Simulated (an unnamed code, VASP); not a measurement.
# Al2O3 (liquid Al2O3 at 2400 K) in two plane-wave programs

Wanted: the spread between two codes on one cell, functional and k mesh. The cell is taken from a series of runs on this material, whose earlier steps may have relaxed, scaled, displaced or heated it; both programs get it as it stands.

Calculated with the unnamed code; plane waves, with VASP 6.6.1 beside it; PBE.

**1. The starting structure**

The cell holds 105 atoms: 42 Al and 63 O. Cell: a = 10.676 Å, b = 10.676 Å, c = 10.676 Å, α = 90.0°, β = 90.0°, γ = 90.0°. As first built, before any earlier steps moved the atoms or strained the cell (in the runner's words): 105 atoms (42 Al, 63 O) placed at random at 2.92 g/cm^3, melted at 4500 K for 20 ps at fixed volume with the Morse and Coulomb pair potential with partial charges (Pedone, Malavasi, Menziani, Cormack and Segre, J. Phys. Chem. B 110, 11780 (2006)). Snapshot at the end of a hold of 20 ps at 2400 K and fixed volume.

**2. VASP: single point, PBE, pair 1**

With cell and atoms fixed, the geometry can't cause a difference; cores, projectors, grids and the points listed under the comparison can.

Lines of VASP's logs that name or quote its potential files are left out.

INCAR reads:

```
SYSTEM = Al2O3
PREC = Accurate
ENCUT = 520
EDIFF = 1E-06
NELM = 120
ISMEAR = -1
SIGMA = 0.207
LREAL = Auto
ALGO = Normal
GGA = PE
NBANDS = 328
LORBIT = 11
LWAVE = .FALSE.
LCHARG = .FALSE.
ISIF = 2
LASPH = .TRUE.
GGA_COMPAT = .FALSE.
EFERMI = MIDGAP
NCORE = 2
```

POSCAR reads:

```
Al2O3
1.0
   10.6756000000      0.0000000000      0.0000000000
    0.0000000000     10.6756000000      0.0000000000
    0.0000000000      0.0000000000     10.6756000000
Al O
42 63
Direct
    0.6057600000      0.8866800000      0.6164900000
    0.8463300000      0.2553100000      0.2118400000
    0.1745800000      0.5983500000      0.1749000000
    0.1038200000      0.3831000000      0.3089900000
    0.2875700000      0.8772600000      0.2133500000
    0.6683100000      0.8635500000      0.1504800000
    0.9820700000      0.6368400000      0.7970800000
    0.8084800000      0.5594300000      0.1983500000
    0.7890000000      0.0278900000      0.3732500000
    0.0576200000      0.1149000000      0.3043000000
    0.1979600000      0.4755200000      0.9404200000
    0.2414400000      0.2654200000      0.1244400000
    0.4148100000      0.3375200000      0.7671500000
    0.0519200000      0.8763600000      0.7877600000
    0.4900500000      0.3698900000      0.0843300000
    0.4801100000      0.0996000000      0.1772800000
    0.3530800000      0.4665000000      0.3595200000
    0.0101000000      0.5376800000      0.5039900000
    0.4505500000      0.6106100000      0.5977800000
    0.6678800000      0.4250700000      0.3803000000
    0.5309800000      0.2340500000      0.4038900000
    0.1996000000      0.9682700000      0.9879800000
    0.4903300000      0.6475900000      0.2595500000
    0.7923700000      0.6303100000      0.6069100000
    0.0521300000      0.8601900000      0.2585500000
    0.2169900000      0.2055100000      0.8640300000
    0.2723600000      0.2125100000      0.5393900000
    0.6437400000      0.6811800000      0.8448400000
    0.4370500000      0.5826400000      0.9667600000
    0.3145300000      0.8932200000      0.7216500000
[... 69 atom lines left out ...]
    0.8983400000      0.2398200000      0.6194300000
    0.6012900000      0.7384300000      0.6941700000
    0.0553400000      0.5270000000      0.1666100000
    0.7403700000      0.4848000000      0.5782200000
    0.5103700000      0.9119600000      0.4978400000
    0.9981500000      0.9490700000      0.3905600000
```

KPOINTS reads:

```
Automatic mesh
0
Gamma
1 1 1
0 0 0
```

The projector-augmented-wave data sets are Al and O (PBE family, release 64).

Launch:

```
> mpirun -np 8 vasp_gam
```

Numbers of over 12 decimals in the logs are rounded to 6 here.

Output:

```text
[banner, memory and clock lines left out]
running    8 mpi-ranks, on    1 nodes
[...]
LDA part: xc-table for (Slater+PW92), standard interpolation
 POSCAR, INCAR and KPOINTS ok, starting setup
[...]
entering main loop
       N       E                     dE             d eps       ncg     rms          rms(c)
DAV:   1     0.425449073011E+04    0.42545E+04   -0.29321E+05   656   0.151E+03
DAV:   2    -0.454166106358E+03   -0.47087E+04   -0.45283E+04   816   0.355E+02
DAV:   3    -0.839062729052E+03   -0.38490E+03   -0.38158E+03   768   0.107E+02
DAV:   4    -0.846223707752E+03   -0.71610E+01   -0.71306E+01   768   0.160E+01
[...]
DAV:  17    -0.719423679519E+03    0.10761E-06   -0.40578E-05   816   0.160E-02    0.101E-02
DAV:  18    -0.719423679027E+03    0.49187E-06   -0.10828E-05   752   0.784E-03    0.605E-03
DAV:  19    -0.719423678823E+03    0.20386E-06   -0.18813E-06   544   0.392E-03
   1 F= -.71942368E+03 E0= -.71934456E+03  d E =-.158246E+00
```

Hardware: 8 MPI ranks of Intel Xeon 6975P-C (Granite Rapids), shared host.

OUTCAR, selected parts (step 2):

```text
  Total       39.5940464     64.2989022     29.2581016     -9.0684442     -2.5791167     18.1973775
  in kB       52.1391074     84.6715015     38.5283001    -11.9417091     -3.3962895     23.9630729
  external PRESSURE =      58.4463030 kB  Pullay stress =       0.0000000 kB

 POSITION                                       TOTAL-FORCE (eV/Angst)
 -----------------------------------------------------------------------------------
      6.46685      9.46584      6.58140         0.228618     -0.393156      0.426411
      9.03508      2.72559      2.26152        -2.552256      1.961643      7.233308
      1.86375      6.38775      1.86716         8.745032      4.402557      1.812176
      1.10834      4.08982      3.29865         6.964397      4.198346     -4.351178
      3.06998      9.36528      2.27764         1.332472     -3.562645     -0.278313
      7.13461      9.21891      1.60646         4.991541      7.698957     -3.323709
     10.48419      6.79865      8.50931         0.421439      1.478770     -3.632658
      8.63101      5.97225      2.11751         1.655616     -2.672841     -1.287944
      8.42305      0.29774      3.98467        -2.394905     -0.219375      4.530126
      0.61513      1.22663      3.24859         0.647178     -2.367641      3.355842
      2.11334      5.07646     10.03955         0.822897      3.545311      0.765270
[...]
2.84761      3.90876      4.87138        -0.051743     -2.589323      1.677277
      9.29717      2.26686      0.87508         1.827044     -3.897970    -12.235405
[...]
-----------------------------------------------------------------------------------
    total drift:                                0.016784      0.011066      0.000416

  FREE ENERGIE OF THE ION-ELECTRON SYSTEM (eV)
  ---------------------------------------------------
  free  energy   TOTEN  =      -719.4236788231 eV

  energy  without entropy=     -719.2654325094  energy(sigma->0) =     -719.34455567

[... 3 further parts left out ...]
[key lines of the parts left out:]
E-fermi :   5.1935
```

The run ends at a pressure of 5.84 GPa, with forces up to 13 eV/Å.

**3. The unnamed code: single point, PBE, pair 1**

The unnamed code runs on its default PAW (the set named soft_2) files.

The same cell, functional, mesh and smearing now go to the unnamed code, which takes its cutoff from its data sets.

input.yaml reads:

```yaml
crystal:
  lattice:
    - [10.6756, 0.0, 0.0]
    - [0.0, 10.6756, 0.0]
    - [0.0, 0.0, 10.6756]
  atoms:
    - { symbol: Al, position: [0.60576, 0.88668, 0.61649] }
    - { symbol: Al, position: [0.84633, 0.25531, 0.21184] }
    - { symbol: Al, position: [0.17458, 0.59835, 0.1749] }
    - { symbol: Al, position: [0.10382, 0.3831, 0.30899] }
    - { symbol: Al, position: [0.28757, 0.87726, 0.21335] }
    - { symbol: Al, position: [0.66831, 0.86355, 0.15048] }
    - { symbol: Al, position: [0.98207, 0.63684, 0.79708] }
    - { symbol: Al, position: [0.80848, 0.55943, 0.19835] }
    - { symbol: Al, position: [0.789, 0.02789, 0.37325] }
    - { symbol: Al, position: [0.05762, 0.1149, 0.3043] }
    - { symbol: Al, position: [0.19796, 0.47552, 0.94042] }
    - { symbol: Al, position: [0.24144, 0.26542, 0.12444] }
    - { symbol: Al, position: [0.41481, 0.33752, 0.76715] }
    - { symbol: Al, position: [0.05192, 0.87636, 0.78776] }
    - { symbol: Al, position: [0.49005, 0.36989, 0.08433] }
    - { symbol: Al, position: [0.48011, 0.0996, 0.17728] }
    - { symbol: Al, position: [0.35308, 0.4665, 0.35952] }
    - { symbol: Al, position: [0.0101, 0.53768, 0.50399] }
    - { symbol: Al, position: [0.45055, 0.61061, 0.59778] }
    - { symbol: Al, position: [0.66788, 0.42507, 0.3803] }
    - { symbol: Al, position: [0.53098, 0.23405, 0.40389] }
    - { symbol: Al, position: [0.1996, 0.96827, 0.98798] }
    - { symbol: Al, position: [0.49033, 0.64759, 0.25955] }
    - { symbol: Al, position: [0.79237, 0.63031, 0.60691] }
    - { symbol: Al, position: [0.05213, 0.86019, 0.25855] }
    - { symbol: Al, position: [0.21699, 0.20551, 0.86403] }
    - { symbol: Al, position: [0.27236, 0.21251, 0.53939] }
    - { symbol: Al, position: [0.64374, 0.68118, 0.84484] }
    - { symbol: Al, position: [0.43705, 0.58264, 0.96676] }
    - { symbol: Al, position: [0.31453, 0.89322, 0.72165] }
[... 69 atom lines left out ...]
    - { symbol: O, position: [0.89834, 0.23982, 0.61943] }
    - { symbol: O, position: [0.60129, 0.73843, 0.69417] }
    - { symbol: O, position: [0.05534, 0.527, 0.16661] }
    - { symbol: O, position: [0.74037, 0.4848, 0.57822] }
    - { symbol: O, position: [0.51037, 0.91196, 0.49784] }
    - { symbol: O, position: [0.99815, 0.94907, 0.39056] }
kpoints:
  mp_grid: { grid: [1, 1, 1] }
hamiltonian:
  xc: pbe
scf:
  occupations: { method: fermi_dirac, width: 0.207 }
output:
  forces: true
```

Launch:

```
> dft run input.yaml --threads 4 --pin off --max-ram 8192MiB --backend cpu --events-out ev --progress --plain --runs-dir out
```

Output:

```text
band count auto-derived: 372 (N_el = 504.0; filled up to band 252; 357 by the electrons, moments and atoms)
Engine: dft, aarch64-unknown-linux-gnu
Pseudopotentials: kind: paw
Pseudopotential: Al, paw, valence charge 3, recommended cutoff 420 eV (normal), Al.paw
Pseudopotential: O, paw, valence charge 6, recommended cutoff 420 eV (normal), O.paw
Functional definition: PBE
  parameter kappa = 0.804
  parameter beta = 0.066725
  exchange = pbe_x(kappa = kappa, mu = beta*pi^2/3)
  correlation = pbe_c(beta = beta)
Crystal: 105 atoms, lattice volume = 1216.681 Å³
Basis set: ecut = 420 eV, 23847 PW (Γ), exchange–correlation on 144×144×144 points (8 copies of the dense FFT grid, shifted against one another)
Bands: 372, of which v1, the nominal top of the filled ones, is band 252 counted from 1 (251 counted from 0)
Symmetry: 1 space group operations
Space group: P1 (ITA 1), of the structure as read, at distance tolerance 1.1e-4 Å
k-points: 1
Non-local potential: Al, projectors of the file, l = 0: 2, l = 1: 2, l = 2: 1
Non-local potential: O, projectors of the file, l = 0: 2, l = 1: 2, l = 2: 1
PAW form: soft (Blöchl's): semilocal exchange-correlation on the pseudo side does not see the compensation charge
PAW one-centre angular grid: Al, 110 points (default); XC on 64 Gauss nodes
PAW one-centre angular grid: O, 110 points (default); XC on 64 Gauss nodes
Initial density: superposition of atomic densities (neutral atoms: chi_scale 0, normalization atom), corrected by the library's trained network
Initial wavefunctions: pseudopotential atomic-orbital guess
Functional: x = pbe(κ = 0.804, μ = 0.219515), c = pbe(β = 0.066725)
SCF iter   1: F=—  HF=-58415.277073 eV  |F-HF|=—  |Δ(HF+E_count)|=         —  Δρ=3.46e-3  dr2=1.69e-1  ethr=1.77e-3  ⟨swp⟩=5.0  Hψ=1584  notcnv=0  defer=51
preconditioner: auto → Resta (q_TF=auto, 2.356 Å⁻¹)  ε∞=3.5  [insulator: Δε(μ)=1.522 eV  Ē_g=15.019 eV  σ=0.207 eV  W_gap=0.95  n_scr=256 (ndim 8)  ℏωp=23.9 eV  f_vac=0.035  D(μ)=0.62/eV (n_scr^D=0)  ε∞_Penn≈3.5]
SCF iter   2: F=—  HF=-58415.260472 eV  |F-HF|=—  |Δ(HF+E_count)|=   1.66e-2  Δρ=1.89e-3  dr2=3.86e-2  ethr=3.36e-5  ⟨swp⟩=2.0  Hψ=547  notcnv=0  defer=51
SCF iter   3: F=—  HF=-58415.263037 eV  |F-HF|=—  |Δ(HF+E_count)|=   2.57e-3  Δρ=8.37e-4  dr2=1.19e-2  ethr=7.67e-6  ⟨swp⟩=3.0  Hψ=497  notcnv=0  defer=51
SCF iter   4: F=—  HF=-58415.263380 eV  |F-HF|=—  |Δ(HF+E_count)|=   3.43e-4  Δρ=3.48e-4  dr2=1.53e-3  ethr=2.36e-6  ⟨swp⟩=2.0  Hψ=500  notcnv=0  defer=51
SCF iter   5: F=—  HF=-58415.263398 eV  |F-HF|=—  |Δ(HF+E_count)|=   1.74e-5  Δρ=1.97e-4  dr2=4.71e-4  ethr=3.04e-7  ⟨swp⟩=2.0  Hψ=500  notcnv=0  defer=51
SCF iter   6: F=—  HF=-58415.263457 eV  |F-HF|=—  |Δ(HF+E_count)|=   5.93e-5  Δρ=8.82e-5  dr2=9.61e-5  ethr=9.34e-8  ⟨swp⟩=2.0  Hψ=496  notcnv=0  defer=51
SCF iter   7: F=—  HF=-58415.264819 eV  |F-HF|=—  |Δ(HF+E_count)|=   1.36e-3  Δρ=3.04e-5  dr2=1.27e-5  ethr=1.91e-8  ⟨swp⟩=2.0  Hψ=624  notcnv=0  defer=51
SCF iter   8: F=—  HF=-58415.264826 eV  |F-HF|=—  |Δ(HF+E_count)|=   7.01e-6  Δρ=1.50e-5  dr2=3.03e-6  ethr=2.52e-9  ⟨swp⟩=2.0  Hψ=502  notcnv=0  defer=51
SCF iter   9: F=—  HF=-58415.264828 eV  |F-HF|=—  |Δ(HF+E_count)|=   1.94e-6  Δρ=6.01e-6  dr2=5.11e-7  ethr=6.01e-10  ⟨swp⟩=2.0  Hψ=511  notcnv=0  defer=51
SCF iter  10: F=-58415.264829 eV  HF=-58415.264829 eV  |F-HF|=5.48e-8  |Δ(HF+E_count)|=   4.75e-7  Δρ=2.33e-6  dr2=7.40e-8  ethr=1.98e-11  ⟨swp⟩=3.0  Hψ=1127  notcnv=0
SCF 1 converged in 10 iterations: F = -58415.264829 eV  dr2 = 7.40e-8
  greatest PAW one-centre occupation: 0.872 electrons in one spin orbital (limit 2), on the O atom at site 96 (counted from 0), in its partial waves of l = 0
SCF converged after 10 iterations
Free energy (F): -58415.264829 eV
Harris-Foulkes:  -58415.264829 eV  (|F-HF|=5.48e-8)
Internal energy: -58415.108311 eV  (E = F + TS)
E sigma→0 (E₀):  -58415.186570 eV
Entropy (-TS):   -0.156518 eV (-1.491 meV/atom)
Fermi energy:    6.380110 eV
--- Per-component energies (eV) ---
  E_band       = -984.422495
  E_kinetic    = 12262.124737
  E_local      = -28220.267694  (includes V_loc(G=0)·N_el)
  E_nonlocal   = 3443.986501
  E_hartree    = 10601.562914
  E_xc         = -6375.981528
  E_vxc        = -7223.410642  (∫ρ·V_xc dr)
  E_paw        = -29630.433706  (= ΣΔE_a)
  E_vpaw       = -2450.143567  (= ΣTr[D̂ρ^β])
  E_aug_tail   = 0.158104  (compensation charges beyond the density's cutoff)
  E_ewald      = -20496.257639
  E_smearing   = -0.156518  (= −TS)
  E_closure    = -0.000000  (closes the sum)
  Σ components = -58415.264829   (vs F -58415.264829, Δ=0.00e0)
--- Forces (eV/Å), atoms counted from 1 ---
  atom   1  Al     0.18758651    -0.38961939     0.41540847
  atom   2  Al    -2.56283463     1.94985860     7.13138121
  atom   3  Al     8.61511185     4.31544946     1.80916559
  atom   4  Al     6.87708368     4.20272813    -4.23844282
  atom   5  Al     1.32553089    -3.55328578    -0.26067785
  atom   6  Al     4.89201185     7.60733309    -3.28419663
  atom   7  Al     0.45190466     1.47152101    -3.60772400
  atom   8  Al     1.62947018    -2.64794030    -1.29880069
  atom   9  Al    -2.37576283    -0.24089347     4.47787848
  atom  10  Al     0.65693197    -2.38501141     3.37710714
  atom  11  Al     0.80237262     3.51443478     0.76675346
  atom  12  Al     1.65296546     0.57336791    -2.42812800
  atom  13  Al     2.32010892     1.72819027    -2.07433821
  atom  14  Al    -1.33364590    -2.13156104     1.02279579
  atom  15  Al     1.63157099    -6.61435043    -1.77842401
  atom  16  Al     2.02333738    -1.28833534     1.78804631
  atom  17  Al     2.46603406    -3.46009620     7.46095573
  atom  18  Al     6.19894838    -2.07022841    -0.88071760
  atom  19  Al     0.46896951     0.42675251     2.40198090
  atom  20  Al     0.63476704     2.07485335     0.40512287
  atom  21  Al    -3.81120217    -3.63662161    -0.71708996
  atom  22  Al     0.76434715    -0.79452838    -0.69946482
  atom  23  Al     7.74779436    -2.56140821    -2.16099957
  atom  24  Al    -0.17710707     2.86457573    -3.52281748
[...]
atom  98  O      1.63325269     0.70424228     0.18480192
  atom  99  O      2.98305974    -0.87990421    -1.09198642
  atom 100  O     -3.33981189    -0.83164703     0.14545074
  atom 101  O      0.44271836    -1.77844164    -1.17290074
  atom 102  O     -9.73623789    -7.66154009     0.81008008
  atom 103  O     -2.22064816    -3.73344768    -1.25538673
  atom 104  O     -0.06001514    -0.10754993    -1.17273111
  atom 105  O     -0.19869845    -0.88349426     0.47978934
  max |Σ_I F_I| component: 2.09e-4 eV/Å
```

Elapsed: 13 s, on 4 threads of Arm Neoverse V2, shared host; peak memory 1.4 GiB.

Reading the cycles: dr2 is the Hartree energy of the density residual (eV), the measure of convergence; HF is the Harris–Foulkes estimate of the energy, which meets the free energy F at convergence.

**4. Comparison**

Known differences besides the potentials themselves: the cutoff is 420 eV in the unnamed code and 520 eV in VASP (PREC = Accurate, projectors in real space). Total energies have different zeros and are not compared.

Both answers:

```
              quantity  unnamed  VASP  difference
gap on the k mesh (eV)   1.466  1.463      +0.003
```

Forces on 7 of the 105 atoms, those with the largest forces and the largest differences (eV/Å; atoms numbered as in POSCAR):

```
atom         unnamed x, y, z            VASP x, y, z
 Al3     8.615, 4.315, 1.809     8.745, 4.403, 1.812
 Al4    6.877, 4.203, -4.238    6.964, 4.198, -4.351
 Al6    4.892, 7.607, -3.284    4.992, 7.699, -3.324
 O50  1.805, -3.824, -12.043  1.827, -3.898, -12.235
 O51  -6.153, -1.063, -8.359  -6.274, -1.061, -8.505
 O56    -7.765, 3.836, 0.871    -7.907, 3.907, 0.908
O102   -9.736, -7.662, 0.810   -9.892, -7.760, 0.816
```

The forces differ by 43 meV/Å r.m.s., which is 1.5 % of the r.m.s. force of 2.772 eV/Å (both taken over all components). A gap on the mesh is an upper bound, since the band edges may lie between its points.

(Part 1 of 2 ends here.)

[Lines on the potential files, build, host, timing and source positions are cut from VASP's logs without a mark.]

[Logs are printed without paths, hosts, clocks, repeated set-up lines and the standing remarks that a program may print on its own settings, such as how far it seeks lower states.]

[Hosts, paths, dates, database ids (printed as entryN), source tags and the programs' standing remarks are cut or masked in the printed files.]

[VASP runs that did not converge can be left out without a line of their own.]
